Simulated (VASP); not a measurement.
# KMnF3 (Pm-3m) in VASP: a series of runs, part 2 of 2

VASP 6.6.1. Earlier steps stand in the parts before.

## (3) Single point, r2SCAN, collinear spin, ferromagnetic start (14.24 Å³/atom)

This run uses another cell than the first one, of 14.24 Å³/atom.

POSCAR

```
KMnF3
1.0
    4.1451540886      0.0000000000      0.0000000000
    0.0000000000      4.1451540886      0.0000000000
    0.0000000000      0.0000000000      4.1451540886
K Mn F
1 1 3
Direct
    0.5000000000      0.5000000000      0.5000000000
    0.0000000000      0.0000000000      0.0000000000
    0.5000000000      0.0000000000      0.0000000000
    0.0000000000      0.5000000000      0.0000000000
    0.0000000000      0.0000000000      0.5000000000
```

INCAR.step1

```
SYSTEM = KMnF3
PREC = Accurate ; ENCUT = 520
ISMEAR = 0 ; SIGMA = 0.02
LREAL = .False. ; LASPH = .True.
NELM = 150 ; ISPIN = 2
MAGMOM = 0 4.65 0 0 0 ; LMAXMIX = 4
NBANDS = 34 ; GGA = PE
ALGO = Normal ; EDIFF = 1E-4
LWAVE = .True. ; LCHARG = .False.
```

INCAR.step2

```
SYSTEM = KMnF3
PREC = Accurate ; ENCUT = 520
EDIFF = 1E-6 ; ISMEAR = 0
SIGMA = 0.02 ; LREAL = .False.
LASPH = .True. ; NELM = 150
ALGO = Normal ; ISIF = 2
LWAVE = .False. ; LCHARG = .True.
ISPIN = 2 ; MAGMOM = 0 4.65 0 0 0
LORBIT = 11 ; LMAXMIX = 4
METAGGA = R2SCAN ; LMIXTAU = .True.
LELF = .True. ; LVHAR = .True.
NBANDS = 34 ; ISTART = 1
```

KPOINTS

```
Automatic mesh
0
Gamma
  6 6 6
  0 0 0
```

Potentials or basis: VASP PAW PBE potentials, release 64 (K_sv, Mn_pv, F).

Run with:

```sh
> cat potpaw_PBE.64/K_sv/POTCAR potpaw_PBE.64/Mn_pv/POTCAR potpaw_PBE.64/F/POTCAR > POTCAR
> cp INCAR.step1 INCAR
> mpirun -np 1 vasp_std > vasp.out
> cp INCAR.step2 INCAR
> mpirun -np 1 vasp_std > vasp.out
```

OUTCAR:

```text
SYSTEM = KMnF3
   PREC = Accurate
   ENCUT = 520
   EDIFF = 1E-6
   ISMEAR = 0
   LREAL = .False.
   LASPH = .True.
   NELM = 150
   ISIF = 2
   ISPIN = 2
   LORBIT = 11
   METAGGA = R2SCAN
   ISTART = 1

 ion  position               nearest neighbor table
   1  0.500  0.500  0.500-
   2  0.000  0.000  0.000-   3 2.07   4 2.07   5 2.07   5 2.07   4 2.07   3 2.07
   3  0.500  0.000  0.000-   2 2.07   2 2.07
   4  0.000  0.500  0.000-   2 2.07   2 2.07
   5  0.000  0.000  0.500-   2 2.07   2 2.07

  LATTYP: Found a simple cubic cell.
 ALAT       =     4.1451540886

  Lattice vectors:

 A1 = (   4.1451540886,   0.0000000000,   0.0000000000)
 A2 = (   0.0000000000,   4.1451540886,   0.0000000000)
[... 1643 lines left out ...]
 [bands above 33 left out]

------------------------ aborting loop because EDIFF is reached ----------------------------------------

  FORCE on cell =-STRESS in cart. coord.  units (eV):
  Direction    XX          YY          ZZ          XY          YZ          ZX
  --------------------------------------------------------------------------------------
  -------------------------------------------------------------------------------------
  Total        1.0264103      1.0264103      1.0264103     -0.0000000     -0.0000000      0.0000000
  in kB       23.0892348     23.0892348     23.0892348     -0.0000000     -0.0000000      0.0000000
  external PRESSURE =      23.0892348 kB  Pullay stress =       0.0000000 kB

 VOLUME and BASIS-vectors are now :
 -----------------------------------------------------------------------------
  energy-cutoff  :      520.00
  volume of cell :       71.22
      direct lattice vectors                 reciprocal lattice vectors
     4.145154089  0.000000000  0.000000000     0.241245555  0.000000000  0.000000000
     0.000000000  4.145154089  0.000000000     0.000000000  0.241245555  0.000000000
     0.000000000  0.000000000  4.145154089     0.000000000  0.000000000  0.241245555

 POSITION                                       TOTAL-FORCE (eV/Angst)
 -----------------------------------------------------------------------------------
      2.07258      2.07258      2.07258         0.000000      0.000000      0.000000
      0.00000      0.00000      0.00000         0.000000      0.000000      0.000000
      2.07258      0.00000      0.00000         0.000000      0.000000      0.000000
      0.00000      2.07258      0.00000         0.000000      0.000000      0.000000
      0.00000      0.00000      2.07258         0.000000      0.000000      0.000000
 -----------------------------------------------------------------------------------
    total drift:                                0.000000      0.000000     -0.000000

  FREE ENERGIE OF THE ION-ELECTRON SYSTEM (eV)
  ---------------------------------------------------
  free  energy   TOTEN  =       -45.0832318734 eV

  energy  without entropy=      -45.0832318734  energy(sigma->0) =      -45.08323187

 total charge

# of ion       s       p       d       tot
------------------------------------------
    1        1.954   5.677   0.018   7.650
    2        0.183   6.165   4.982  11.330
    3        1.737   4.401   0.000   6.137
    4        1.737   4.401   0.000   6.137
    5        1.737   4.401   0.000   6.137
--------------------------------------------------
tot          7.347  25.044   5.000  37.392

 magnetization (x)

# of ion       s       p       d       tot
------------------------------------------
    1       -0.000  -0.000   0.000  -0.001
    2        0.022   0.023   4.571   4.615
    3        0.007   0.057   0.000   0.065
    4        0.007   0.057   0.000   0.065
    5        0.007   0.057   0.000   0.065
--------------------------------------------------
tot          0.043   0.195   4.571   4.808
```

OUTCAR.step1:

```text
SYSTEM = KMnF3
   PREC = Accurate
   ENCUT = 520
   ISMEAR = 0
   LREAL = .False.
   LASPH = .True.
[... 1687 lines left out ...]
      2.07258      0.00000      0.00000         0.000000      0.000000      0.000000
      0.00000      2.07258      0.00000         0.000000      0.000000      0.000000
      0.00000      0.00000      2.07258         0.000000      0.000000      0.000000
 -----------------------------------------------------------------------------------
    total drift:                                0.000000      0.000000     -0.000000

  FREE ENERGIE OF THE ION-ELECTRON SYSTEM (eV)
  ---------------------------------------------------
  free  energy   TOTEN  =       -28.2339682986 eV

  energy  without entropy=      -28.2339682986  energy(sigma->0) =      -28.23396830
```

Wall time 5.2 min (1 thread of Intel Xeon 8259CL, shared host); peak memory 0.26 GiB.

Results:

| Quantity | Value |
| --- | --- |
| Free energy | -45.0832 eV |
| Pressure | 2.3 GPa |
| Band gap on the k mesh | 1.97 eV (least direct gap 3.30 eV) |
| Net moment | 5.00 μB per cell |
| Site moments | K -0.00; Mn +4.62; F +0.07 μB |
| Valence electrons inside the program's atomic spheres | K 7.65; Mn 11.33; F 6.14 |

Caveat: the PAW data sets were made with another functional, which shifts forces and pressure a little; a cell with one magnetic atom can't hold antiferromagnetic order, which such compounds often take.

## (4) Single point, r2SCAN, collinear spin, ferromagnetic start

This run uses another cell than the first one, of 14.69 Å³/atom.

Changes to POSCAR since step 3:

```diff
@@ -2,5 +2,5 @@
 1.0
-    4.1451540886      0.0000000000      0.0000000000
-    0.0000000000      4.1451540886      0.0000000000
-    0.0000000000      0.0000000000      4.1451540886
+    4.1874545009      0.0000000000      0.0000000000
+    0.0000000000      4.1874545009      0.0000000000
+    0.0000000000      0.0000000000      4.1874545009
 K Mn F
```

INCAR.step1

```
SYSTEM = KMnF3
PREC = Accurate
ENCUT = 520
ISMEAR = 0
SIGMA = 0.02
LREAL = .FALSE.
LASPH = .TRUE.
NELM = 150
ISPIN = 2
MAGMOM = 0 4.65 0 0 0
LMAXMIX = 4
NBANDS = 34
GGA = PE
ALGO = Normal
EDIFF = 1E-4
LWAVE = .TRUE.
LCHARG = .FALSE.
```

INCAR.step2

```
SYSTEM = KMnF3
PREC = Accurate
ENCUT = 520
EDIFF = 1E-6
ISMEAR = 0
SIGMA = 0.02
LREAL = .FALSE.
LASPH = .TRUE.
NELM = 150
ALGO = Normal
ISIF = 2
LWAVE = .FALSE.
LCHARG = .FALSE.
ISPIN = 2
MAGMOM = 0 4.65 0 0 0
LORBIT = 11
LMAXMIX = 4
METAGGA = R2SCAN
LMIXTAU = .TRUE.
NBANDS = 34
ISTART = 1
```

KPOINTS

```
regular mesh
0
G
  6 6 6
  0 0 0
```

Run with:

```sh
> cat potpaw_PBE.64/K_sv/POTCAR potpaw_PBE.64/Mn_pv/POTCAR potpaw_PBE.64/F/POTCAR > POTCAR
> cp INCAR.step1 INCAR
> mpirun -np 1 vasp_std > vasp.out
> cp INCAR.step2 INCAR
> mpirun -np 1 vasp_std > vasp.out
```

Wall time 5.1 min (1 thread of Intel Xeon 8259CL, shared host); peak memory 0.26 GiB.

It converged, with:

```
Free energy                                           : -45.1020 eV
Pressure                                              : 0.0 GPa
Band gap on the k mesh                                : 2.03 eV (least direct gap 3.42 eV)
Net moment                                            : 5.00 μB per cell
Site moments                                          : K -0.00; Mn +4.62; F +0.06 μB
Valence electrons inside the program's atomic spheres : K 7.65; Mn 11.29; F 6.13
```

Levels at points of the mesh, in eV from the valence-band top:
Spin up:
| k point | band 20 | band 21 | band 22 | band 23 | band 24 | band 25 | band 26 | band 27 | band 28 | band 29 |
| --- | --- | --- | --- | --- | --- | --- | --- | --- | --- | --- |
| (0.00, 0.00, 0.00) | -2.75 | -2.75 | -2.75 | -2.15 | -2.15 | 2.03 | 5.80 | 5.80 | 8.29 | 8.29 |
| (0.50, 0.00, 0.00) | -2.73 | -2.18 | -2.18 | -2.15 | -1.07 | 5.05 | 5.16 | 6.66 | 8.15 | 8.15 |
| (0.50, 0.50, 0.00) | -2.17 | -2.17 | -1.89 | -1.70 | 0.00 | 6.00 | 7.00 | 7.36 | 7.36 | 8.54 |
| (0.50, 0.50, 0.50) | -1.87 | -1.87 | -1.87 | 0.00 | 0.00 | 5.86 | 5.86 | 5.86 | 8.98 | 9.11 |
Spin down:
```
           k point  band 16  band 17  band 18  band 19  band 20  band 21  band 22  band 23
(0.00, 0.00, 0.00)    -5.28    -5.09    -5.09    -5.09     2.73     2.89     2.89     2.89
(0.50, 0.00, 0.00)    -5.57    -5.45    -5.22    -5.22     2.98     3.43     3.43     3.87
(0.50, 0.50, 0.00)    -5.68    -5.53    -5.53    -4.78     3.42     3.42     3.79     4.02
(0.50, 0.50, 0.50)    -6.35    -4.77    -4.77    -4.77     3.82     3.82     3.82     5.46
```

Caveat: the PAW data sets were made with another functional, which shifts forces and pressure a little; a cell with one magnetic atom can't hold antiferromagnetic order, which such compounds often take. r2SCAN opens gaps a little over a GGA but as a rule still falls short of measured ones.

## (5) Single point, r2SCAN, collinear spin, ferromagnetic start (15.13 Å³/atom)

This run uses another cell than the first one, of 15.13 Å³/atom.

Changes to POSCAR since step 4:

```diff
@@ -2,5 +2,5 @@
 1.0
-    4.1874545009      0.0000000000      0.0000000000
-    0.0000000000      4.1874545009      0.0000000000
-    0.0000000000      0.0000000000      4.1874545009
+    4.2289171430      0.0000000000      0.0000000000
+    0.0000000000      4.2289171430      0.0000000000
+    0.0000000000      0.0000000000      4.2289171430
 K Mn F
```

INCAR.step1

```
SYSTEM = KMnF3
ALGO     = Normal         ! electronic algorithm
EDIFF    = 1E-4           ! SCF threshold, eV
ENCUT    = 520            ! plane-wave cutoff, eV
GGA      = PE             ! functional
ISMEAR   = 0              ! smearing method
ISPIN    = 2              ! spin polarisation
LASPH    = .True.         ! aspherical terms in the spheres
LCHARG   = .False.        ! write CHGCAR
LMAXMIX  = 4              ! l up to which the mixer works
LREAL    = .False.        ! projectors in reciprocal space
LWAVE    = .True.         ! write WAVECAR
MAGMOM   = 0 4.65 0 0 0   ! initial moments
NBANDS   = 34             ! bands
NELM     = 150            ! most SCF steps
PREC     = Accurate       ! precision mode
SIGMA    = 0.02           ! smearing width, eV
```

INCAR.step2

```
SYSTEM = KMnF3
ALGO     = Normal         ! electronic algorithm
EDIFF    = 1E-6           ! SCF threshold, eV
ENCUT    = 520            ! plane-wave cutoff, eV
ISIF     = 2              ! what is computed and relaxed
ISMEAR   = 0              ! smearing method
ISPIN    = 2              ! spin polarisation
ISTART   = 1            
LASPH    = .True.         ! aspherical terms in the spheres
LCHARG   = .False.        ! write CHGCAR
LMAXMIX  = 4              ! l up to which the mixer works
LMIXTAU  = .True.       
LORBIT   = 11             ! projections on sites
LREAL    = .False.        ! projectors in reciprocal space
LWAVE    = .False.        ! write WAVECAR
MAGMOM   = 0 4.65 0 0 0   ! initial moments
METAGGA  = R2SCAN         ! meta-GGA
NBANDS   = 34             ! bands
NELM     = 150            ! most SCF steps
PREC     = Accurate       ! precision mode
SIGMA    = 0.02           ! smearing width, eV
```

KPOINTS

```
k-points
0
Gamma
  6 6 6
  0 0 0
```

Potentials or basis: VASP PAW PBE potentials, release 64 (K_sv, Mn_pv, F).

Run with:

```sh
> cat potpaw_PBE.64/K_sv/POTCAR potpaw_PBE.64/Mn_pv/POTCAR potpaw_PBE.64/F/POTCAR > POTCAR
> cp INCAR.step1 INCAR
> mpirun -np 1 vasp_std > vasp.out
> cp INCAR.step2 INCAR
> mpirun -np 1 vasp_std > vasp.out
```

OUTCAR:

```text
SYSTEM = KMnF3
   EDIFF = 1E-6
   ENCUT = 520
   ISIF = 2
   ISMEAR = 0
   ISPIN = 2
   ISTART = 1
   LASPH = .True.
   LORBIT = 11
   LREAL = .False.
   METAGGA = R2SCAN
   NELM = 150
   PREC = Accurate

 ion  position               nearest neighbor table
   1  0.500  0.500  0.500-
   2  0.000  0.000  0.000-   3 2.11   4 2.11   5 2.11   5 2.11   4 2.11   3 2.11
   3  0.500  0.000  0.000-   2 2.11   2 2.11
   4  0.000  0.500  0.000-   2 2.11   2 2.11
   5  0.000  0.000  0.500-   2 2.11   2 2.11

  LATTYP: Found a simple cubic cell.
 ALAT       =     4.2289171430

  Lattice vectors:

 A1 = (   4.2289171430,   0.0000000000,   0.0000000000)
 A2 = (   0.0000000000,   4.2289171430,   0.0000000000)
 A3 = (   0.0000000000,   0.0000000000,   4.2289171430)

Analysis of symmetry for initial positions (statically):
=====================================================================
 Subroutine PRICEL returns:
 Original cell was already a primitive cell.

 Routine SETGRP: Setting up the symmetry group for a
[... 1642 lines left out ...]
  -------------------------------------------------------------------------------------
  Total       -0.9496447     -0.9496447     -0.9496447      0.0000000      0.0000000      0.0000000
  in kB      -20.1179711    -20.1179711    -20.1179711      0.0000000      0.0000000      0.0000000
  external PRESSURE =     -20.1179711 kB  Pullay stress =       0.0000000 kB

 VOLUME and BASIS-vectors are now :
 -----------------------------------------------------------------------------
  energy-cutoff  :      520.00
  volume of cell :       75.63
      direct lattice vectors                 reciprocal lattice vectors
     4.228917143  0.000000000  0.000000000     0.236467154  0.000000000  0.000000000
     0.000000000  4.228917143  0.000000000     0.000000000  0.236467154  0.000000000
     0.000000000  0.000000000  4.228917143     0.000000000  0.000000000  0.236467154

 POSITION                                       TOTAL-FORCE (eV/Angst)
 -----------------------------------------------------------------------------------
      2.11446      2.11446      2.11446         0.000000      0.000000      0.000000
      0.00000      0.00000      0.00000         0.000000      0.000000      0.000000
      2.11446      0.00000      0.00000         0.000000      0.000000      0.000000
      0.00000      2.11446      0.00000         0.000000      0.000000      0.000000
      0.00000      0.00000      2.11446         0.000000      0.000000      0.000000
 -----------------------------------------------------------------------------------
    total drift:                                0.000000      0.000000     -0.000000

  FREE ENERGIE OF THE ION-ELECTRON SYSTEM (eV)
  ---------------------------------------------------
  free  energy   TOTEN  =       -45.0912330013 eV

  energy  without entropy=      -45.0912330013  energy(sigma->0) =      -45.09123300

 total charge

# of ion       s       p       d       tot
------------------------------------------
    1        1.953   5.674   0.015   7.642
    2        0.168   6.144   4.950  11.262
    3        1.736   4.388   0.000   6.124
    4        1.736   4.388   0.000   6.124
    5        1.736   4.388   0.000   6.124
--------------------------------------------------
tot          7.328  24.983   4.965  37.276

 magnetization (x)

# of ion       s       p       d       tot
------------------------------------------
    1       -0.000  -0.000   0.000  -0.001
    2        0.023   0.021   4.584   4.628
    3        0.006   0.052   0.000   0.059
    4        0.006   0.052   0.000   0.059
    5        0.006   0.052   0.000   0.059
--------------------------------------------------
tot          0.042   0.177   4.584   4.803
```

OUTCAR.step1:

```text
SYSTEM = KMnF3
   EDIFF = 1E-4
   ENCUT = 520
   GGA = PE
   ISMEAR = 0
[... 1687 lines left out ...]
      0.00000      0.00000      0.00000         0.000000      0.000000      0.000000
      2.11446      0.00000      0.00000         0.000000      0.000000      0.000000
      0.00000      2.11446      0.00000         0.000000      0.000000      0.000000
      0.00000      0.00000      2.11446         0.000000      0.000000      0.000000
 -----------------------------------------------------------------------------------
    total drift:                                0.000000      0.000000     -0.000000

  FREE ENERGIE OF THE ION-ELECTRON SYSTEM (eV)
  ---------------------------------------------------
  free  energy   TOTEN  =       -28.3318995740 eV

  energy  without entropy=      -28.3318995740  energy(sigma->0) =      -28.33189957
```

OSZICAR.step1:

```text
N       E                     dE             d eps       ncg     rms          rms(c)
DAV:   1     0.452421465265E+03    0.45242E+03   -0.22716E+04  2744   0.130E+03
DAV:   2     0.345997449128E+01   -0.44896E+03   -0.42326E+03  2944   0.401E+02
DAV:   3    -0.298017258805E+02   -0.33262E+02   -0.32898E+02  3336   0.114E+02
DAV:   4    -0.312263957389E+02   -0.14247E+01   -0.14202E+01  4056   0.164E+01
DAV:   5    -0.312373667041E+02   -0.10971E-01   -0.10965E-01  3338   0.129E+00    0.156E+01
DAV:   6    -0.283110026250E+02    0.29264E+01   -0.10769E+01  3162   0.241E+01    0.121E+01
DAV:   7    -0.283349699099E+02   -0.23967E-01   -0.81512E-01  2948   0.629E+00    0.828E+00
DAV:   8    -0.283051300643E+02    0.29840E-01   -0.12150E-01  3114   0.273E+00    0.346E+00
DAV:   9    -0.283293443842E+02   -0.24214E-01   -0.25669E-02  3140   0.149E+00    0.592E-01
DAV:  10    -0.283312207201E+02   -0.18763E-02   -0.51129E-03  3228   0.428E-01    0.145E-01
DAV:  11    -0.283316943553E+02   -0.47364E-03   -0.27452E-04  2608   0.111E-01    0.767E-02
DAV:  12    -0.283318802466E+02   -0.18589E-03   -0.17103E-04  2336   0.894E-02    0.317E-02
DAV:  13    -0.283318995740E+02   -0.19327E-04   -0.24458E-05  1930   0.377E-02
   1 F= -.28331900E+02 E0= -.28331900E+02  d E =-.958246E-27  mag=     5.0000
```

Wall time 5.1 min (1 thread of Intel Xeon 8259CL, shared host); peak memory 0.26 GiB.

Results:

| Quantity | Value |
| --- | --- |
| Free energy | -45.0912 eV |
| Pressure | -2.0 GPa |
| Band gap on the k mesh | 2.09 eV (least direct gap 3.53 eV) |
| Net moment | 5.00 μB per cell |
| Site moments | K -0.00; Mn +4.63; F +0.06 μB |
| Valence electrons inside the program's atomic spheres | K 7.64; Mn 11.26; F 6.12 |

Caveat: the PAW data sets were made with another functional, which shifts forces and pressure a little; a cell with one magnetic atom can't hold antiferromagnetic order, which such compounds often take. r2SCAN opens gaps a little over a GGA but as a rule still falls short of measured ones.

## (6) Overview

| cell | gap on the mesh (eV) | pressure (GPa) | moment (μB) |
| --- | --- | --- | --- |
| a = 4.102 Å, 5 atoms | 1.91 | 5.1 | 5.00 |
| a = 4.145 Å, 5 atoms | 1.97 | 2.3 | 5.00 |
| a = 4.187 Å, 5 atoms | 2.03 | 0.0 | 5.00 |
| a = 4.229 Å, 5 atoms | 2.09 | -2.0 | 5.00 |

Alike in all rows: task single point; level r2SCAN; potentials or basis VASP PAW PBE potentials, release 64 (K_sv, Mn_pv, F); spin collinear, ferromagnetic start; k mesh 6 × 6 × 6; cutoff (eV) 520; smearing gaussian 0.02 eV.

Caveats: the PAW data sets were made with another functional, which shifts forces and pressure a little; a cell with one magnetic atom can't hold antiferromagnetic order, which such compounds often take; the cell stands under pressure (at least some runs).

Absolute energies hang on the potentials; compare differences alone.
